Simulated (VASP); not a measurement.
# Si4C4N in VASP: single point with LDA

Aim: the single point of Si4C4N with LDA.

Program: VASP 6.6.1. These are calculated values, not measurements. Logs are shortened: lines on timing, memory, paths and dates and some standing lists are left out, and cuts for length are marked.

## (1) The cell of the first run

The cell holds a slab with vacuum, 9 atoms: a = 3.056 Å, b = 5.016 Å, c = 18.925 Å, α = 90.00°, β = 90.00°, γ = 90.00°.

## (2) Single point, LDA, collinear spin, ferromagnetic start

INCAR reads:

```
PREC = Accurate
ENCUT = 520
EDIFF = 1E-6
ISMEAR = 0
SIGMA = 0.05
LREAL = False
LASPH = True
NELM = 200
ALGO = Normal
ISIF = 2
LWAVE = False
LCHARG = False
ISPIN = 2
MAGMOM = 0 0 0 0 0 0 0 0 3
LORBIT = 11
LDIPOL = True
IDIPOL = 3
DIPOL = 0.5 0.5 0.321
NBANDS = 32
GGA_COMPAT = False
NELMDL = -8
```

KPOINTS reads:

```
regular mesh
0
Gamma
  9 6 1
```

POSCAR reads:

```
Si4C4N
1.0
    3.0563072979      0.0000000000      0.0000000000
    0.0000000000      5.0163291821      0.0000000000
    0.0000000000      0.0000000000     18.9250251525
Si C N
4 4 1
Direct
    0.0000000000      0.9953970940      0.2113603532
    0.5000000000      0.4953970940      0.2579801021
    0.5000000000      0.9933394613      0.3553299693
    0.0000000000      0.4657447859      0.3844641365
    0.0000000000      0.6196029060      0.2113603532
    0.5000000000      0.1196029060      0.2579801021
    0.5000000000      0.6245248113      0.3555752335
    0.0000000000      0.1236384370      0.3923389846
    0.0000000000      0.1236384370      0.4647319078
```

Potentials or basis: VASP PAW LDA potentials, release 64 (Si, C, N).

On the command line:

```console
$ cat potpaw_LDA.64/Si/POTCAR potpaw_LDA.64/C/POTCAR potpaw_LDA.64/N/POTCAR > POTCAR
$ mpirun -np 1 vasp_std > vasp.out
```

OUTCAR:

```text
PREC = Accurate
   ENCUT = 520
   EDIFF = 1E-6
   ISMEAR = 0
   LREAL = False
   LASPH = True
   NELM = 200
   ISIF = 2
   ISPIN = 2
   LORBIT = 11
   NELMDL = -8

 ion  position               nearest neighbor table
   1  0.000  0.995  0.211-   6 1.87   6 1.87   5 1.89   2 3.07   2 3.07   2 3.07   2 3.07   3 3.12
                             3 3.12
   2  0.500  0.495  0.258-   5 1.87   5 1.87   6 1.89   7 1.96   4 2.84   4 2.84   1 3.07   1 3.07
                             1 3.07   1 3.07   3 3.10   3 3.12
   3  0.500  0.993  0.355-   8 1.80   8 1.80   7 1.85   6 1.95   4 2.87   4 2.87   2 3.10   4 3.11
                             4 3.11   2 3.12   1 3.12   1 3.12
   4  0.000  0.466  0.384-   8 1.72   7 1.81   7 1.81   9 2.29   2 2.84   2 2.84   3 2.87   3 2.87
                             3 3.11   3 3.11
   5  0.000  0.620  0.211-   2 1.87   2 1.87   1 1.89
   6  0.500  0.120  0.258-   1 1.87   1 1.87   2 1.89   3 1.95
   7  0.500  0.625  0.356-   4 1.81   4 1.81   3 1.85   2 1.96
   8  0.000  0.124  0.392-   9 1.37   4 1.72   3 1.80   3 1.80
   9  0.000  0.124  0.465-   8 1.37   4 2.29

  LATTYP: Found a simple orthorhombic cell.
 ALAT       =     3.0563072979
 B/A-ratio  =     1.6413039309
 C/A-ratio  =     6.1921211802

  Lattice vectors:

 A1 = (   3.0563072979,   0.0000000000,   0.0000000000)
 A2 = (   0.0000000000,   5.0163291821,   0.0000000000)
 A3 = (   0.0000000000,   0.0000000000,  18.9250251525)

Analysis of symmetry for initial positions (statically):
=====================================================================
 Subroutine PRICEL returns:
 Original cell was already a primitive cell.

 Routine SETGRP: Setting up the symmetry group for a
 simple orthorhombic supercell.

 Subroutine GETGRP returns: Found  2 space group operations
 (whereof  2 operations were pure point group operations)
 out of a pool of  8 trial point group operations.

The static configuration has the point symmetry C_1h.

Analysis of symmetry for dynamics (positions and initial velocities):
=====================================================================
 Subroutine PRICEL returns:
 Original cell was already a primitive cell.

 Routine SETGRP: Setting up the symmetry group for a
 simple orthorhombic supercell.

 Subroutine GETGRP returns: Found  2 space group operations
 (whereof  2 operations were pure point group operations)
 out of a pool of  8 trial point group operations.

The dynamic configuration has the point symmetry C_1h.

Analysis of structural, dynamic, and magnetic symmetry:
=====================================================================
 Subroutine PRICEL returns:
 Original cell was already a primitive cell.

 Routine SETGRP: Setting up the symmetry group for a
 simple orthorhombic supercell.

 Subroutine GETGRP returns: Found  2 space group operations
 (whereof  2 operations were pure point group operations)
 out of a pool of  8 trial point group operations.

The overall configuration has the point symmetry C_1h.

 Subroutine INISYM returns: Found  2 space group operations
 (whereof  2 operations are pure point group operations),
 and found     1 'primitive' translations

----------------------------------------------------------------------------------------

                                     Primitive cell

  volume of cell :     290.1480

  direct lattice vectors                    reciprocal lattice vectors
     3.056307298  0.000000000  0.000000000     0.327192230  0.000000000  0.000000000
     0.000000000  5.016329182  0.000000000     0.000000000  0.199348959  0.000000000
     0.000000000  0.000000000 18.925025153     0.000000000  0.000000000  0.052840088

  length of vectors
     3.056307298  5.016329182 18.925025153     0.327192230  0.199348959  0.052840088

  position of ions in fractional coordinates (direct lattice)
     0.000000000  0.995397094  0.211360353
     0.500000000  0.495397094  0.257980102
     0.500000000  0.993339461  0.355329969
     0.000000000  0.465744786  0.384464137
     0.000000000  0.619602906  0.211360353
     0.500000000  0.119602906  0.257980102
     0.500000000  0.624524811  0.355575233
     0.000000000  0.123638437  0.392338985
     0.000000000  0.123638437  0.464731908

  ion indices of the primitive-cell ions
[... 69 lines left out ...]
   ISTART =      0    job   : 0-new  1-cont  2-samecut
   ICHARG =      2    charge: 1-file 2-atom 10-const
   ISPIN  =      2    spin polarized calculation?
   LNONCOLLINEAR =      F non collinear calculations
   LSORBIT =      F    spin-orbit coupling
   LASPH  =      T    aspherical Exc in radial PAW
   ENCUT  =  520.0 eV  38.22 Ry    6.18 a.u.   5.68  9.33 35.19*2*pi/ulx,y,z
   NELM   =    200;   NELMIN=  2; NELMDL= -8     # of ELM steps
   EDIFF  = 0.1E-05   stopping-criterion for ELM
   LREAL  =      F    real-space projection
[... 7 lines left out ...]
   TEBEG  =    0.0;   TEEND  =   0.0 temperature during run
   PSTRESS=    0.0 pullay stress
   NELECT =      37.0000    total number of electrons
   NUPDOWN=      -1.0000    fix difference up-down
   EMIN   =  10.00;   EMAX   =-10.00  energy-range for DOS
   EFERMI =   0.00;   METHOD = LEGACY
   ISMEAR =     0;   SIGMA  =   0.05  broadening in eV -4-tet -1-fermi 0-gaus
   EFERMI_NEDOS =   21; number of points for ismear=-14 and -15
   IALGO  =     38    algorithm
   IMIX   =      4    mixing-type and parameters
     AMIX     =   0.40;   BMIX     =  1.00
     AMIX_MAG =   1.60;   BMIX_MAG =  1.00
  volume/ion in A,a.u.               =      32.24       217.56
  Fermi-wavevector in a.u.,A,eV,Ry     =   0.824016  1.557164  9.238385  0.679002
  Thomas-Fermi vector in A             =   1.935627
   LORBIT       =     11    0 simple, 1 ext, 2 COOP (PROOUT), +10 PAW based schemes
   GGA     = CA    functional components
   LHFCALC =     F    Hartree Fock is set to
   AEXX    =    0.0000 exact exchange contribution
   IVDW    =     0    specifies the selected vdW correction
   LEPSILON=     F    determine dielectric tensor
   LRPA    =     F    only Hartree local field effects (RPA)
 spin polarized calculation
 Gauss-broadening in eV      SIGMA  =   0.05
  energy-cutoff  :      520.00
  volume of cell :      290.15
 maximum number of plane-waves:      7846
 NGX is ok and might be reduce to    24
   NGX = 11   NGY = 19   NGZ = 71

 dipolmoment           0.000000      0.000000     -0.175259 electrons x Angstroem

 number of electron      36.9999999 magnetization      -0.0000474

 number of electron      36.9999999 magnetization       0.0000436

 dipolmoment           0.000000      0.000000      0.183887 electrons x Angstroem

 Free energy of the ion-electron system (eV)
  ---------------------------------------------------
  ext. energy  EPLUGINS =         0.00000000
  ---------------------------------------------------
  free energy    TOTEN  =       -66.99635156 eV

  energy without entropy =      -66.99571238  energy(sigma->0) =      -66.99603197

 E-fermi :  -1.4855     XC(G=0):  -4.5235

 val. band max:       -1.5583041923   @ k =   0.0000   0.1667   0.0000
 cond. band min:      -1.4230559145   @ k =   0.1111   0.5000   0.0000
 fundamental gap:      0.1352482778
 Fermi energy:        -1.4854947945

 spin component 1

 k-point     1 :       0.0000    0.0000    0.0000
  band No.  band energies     occupation
      1     -19.7564      1.00000
      2     -16.9352      1.00000
      3     -15.0856      1.00000
      4     -13.2676      1.00000
      5     -11.6546      1.00000
      6     -11.3591      1.00000
[... 649 lines left out ...]
     29       5.4020      0.00000
     30       5.6239      0.00000
 Fermi energy:        -1.4854947945

 spin component 2

 k-point     1 :       0.0000    0.0000    0.0000
  band No.  band energies     occupation
      1     -19.7564      1.00000
      2     -16.9352      1.00000
      3     -15.0856      1.00000
      4     -13.2676      1.00000
      5     -11.6546      1.00000
      6     -11.3590      1.00000
[... 649 lines left out ...]
     29       5.4020      0.00000
     30       5.6239      0.00000
 [bands above 30 left out]

------------------------ aborting loop because EDIFF is reached ----------------------------------------

 vacuum level on the upper side and lower side of the slab       (xc-potential included)         1.033        -1.065

  FORCE on cell =-STRESS in cart. coord.  units (eV):
  Direction    XX          YY          ZZ          XY          YZ          ZX
  --------------------------------------------------------------------------------------
  -------------------------------------------------------------------------------------
  Total        2.3774505      2.2516704     -2.3637629      0.0000000      4.2155669      0.0000000
  in kB       13.1281204     12.4335714    -13.0525385      0.0000000     23.2780748      0.0000000
  external PRESSURE =       4.1697178 kB  Pullay stress =       0.0000000 kB

 VOLUME and BASIS-vectors are now :
 -----------------------------------------------------------------------------
  energy-cutoff  :      520.00
  volume of cell :      290.15
      direct lattice vectors                 reciprocal lattice vectors
     3.056307298  0.000000000  0.000000000     0.327192230  0.000000000  0.000000000
     0.000000000  5.016329182  0.000000000     0.000000000  0.199348959  0.000000000
     0.000000000  0.000000000 18.925025153     0.000000000  0.000000000  0.052840088

 POSITION                                       TOTAL-FORCE (eV/Angst)
 -----------------------------------------------------------------------------------
      0.00000      4.99324      4.00000         0.000000     -2.055464      1.818179
      1.52815      2.48507      4.88228         0.000000      0.810847     -2.598952
      1.52815      4.98292      6.72463         0.000000     -1.839171     -3.148639
      0.00000      2.33633      7.27599         0.000000      2.200300      1.535529
      0.00000      3.10813      4.00000         0.000000      1.095732      1.413313
      1.52815      0.59997      4.88228         0.000000      0.306454     -0.063028
      1.52815      3.13282      6.72927         0.000000     -0.230794      0.377014
      0.00000      0.62021      7.42503         0.000000     -2.221248      0.476984
      0.00000      0.62021      8.79506         0.000000      1.933343      0.189600
 -----------------------------------------------------------------------------------
    total drift:                                0.000000     -0.000048      0.000138

  FREE ENERGIE OF THE ION-ELECTRON SYSTEM (eV)
  ---------------------------------------------------
  free  energy   TOTEN  =       -66.9963515632 eV

  energy  without entropy=      -66.9957123782  energy(sigma->0) =      -66.99603197

 vacuum level on the upper side and lower side of the slab         5.758         3.592

 total charge

# of ion       s       p       d       tot
------------------------------------------
    1        0.752   0.892   0.000   1.644
    2        0.717   0.955   0.000   1.672
    3        0.749   0.992   0.000   1.740
    4        0.736   1.025   0.000   1.761
    5        0.846   1.560   0.000   2.406
    6        0.840   1.670   0.000   2.510
    7        0.839   1.724   0.000   2.564
    8        0.869   1.851   0.000   2.721
    9        1.322   2.204   0.000   3.525
--------------------------------------------------
tot          7.670  12.872   0.000  20.543

 magnetization (x)

# of ion       s       p       d       tot
------------------------------------------
    1       -0.000  -0.000   0.000  -0.000
    2       -0.000  -0.000   0.000  -0.000
    3        0.000   0.000   0.000   0.000
    4        0.000  -0.000   0.000  -0.000
    5       -0.000  -0.000   0.000  -0.000
    6       -0.000  -0.000   0.000  -0.000
    7        0.000  -0.000   0.000  -0.000
    8       -0.000  -0.000   0.000  -0.000
    9        0.000   0.000   0.000   0.000
--------------------------------------------------
tot          0.000   0.000   0.000   0.000
```

Run time: 25 min. Hardware: 1 thread of Intel Xeon 8259CL, shared host; peak memory 0.49 GiB.

What came out:

```
Free energy                                           : -66.9964 eV
Largest force                                         : 3.646 eV/Å
Net moment                                            : 0.00 μB per cell
Valence electrons inside the program's atomic spheres : Si 1.64, 1.67, 1.74, 1.76; C 2.41, 2.51, 2.56, 2.72; N 3.52
```

Forces in eV/Å, atoms in the order of the input:
```
Si   0.000 -2.055  1.818
Si   0.000  0.811 -2.599
Si   0.000 -1.839 -3.149
Si   0.000  2.200  1.536
C    0.000  1.096  1.413
C    0.000  0.306 -0.063
C    0.000 -0.231  0.377
C    0.000 -2.221  0.477
N    0.000  1.933  0.190
```

Levels at points of the mesh, in eV from the Fermi level:
Spin up:
```csv
k point,band 15,band 16,band 17,band 18,band 19,band 20,band 21,band 22
"(0.00, 0.00, 0.00)",-2.38,-1.05,-0.75,0.21,0.85,1.18,1.80,2.09
"(0.00, 0.50, 0.00)",-2.54,-1.63,-1.35,-0.68,0.19,1.08,2.01,2.94
```
Spin down:
```csv
k point,band 14,band 15,band 16,band 17,band 18,band 19,band 20,band 21,band 22,band 23
"(0.00, 0.00, 0.00)",-2.76,-2.38,-1.05,-0.75,0.21,0.85,1.18,1.80,2.09,3.44
"(0.00, 0.50, 0.00)",-3.10,-2.54,-1.63,-1.35,-0.68,0.19,1.08,2.01,2.94,3.54
```
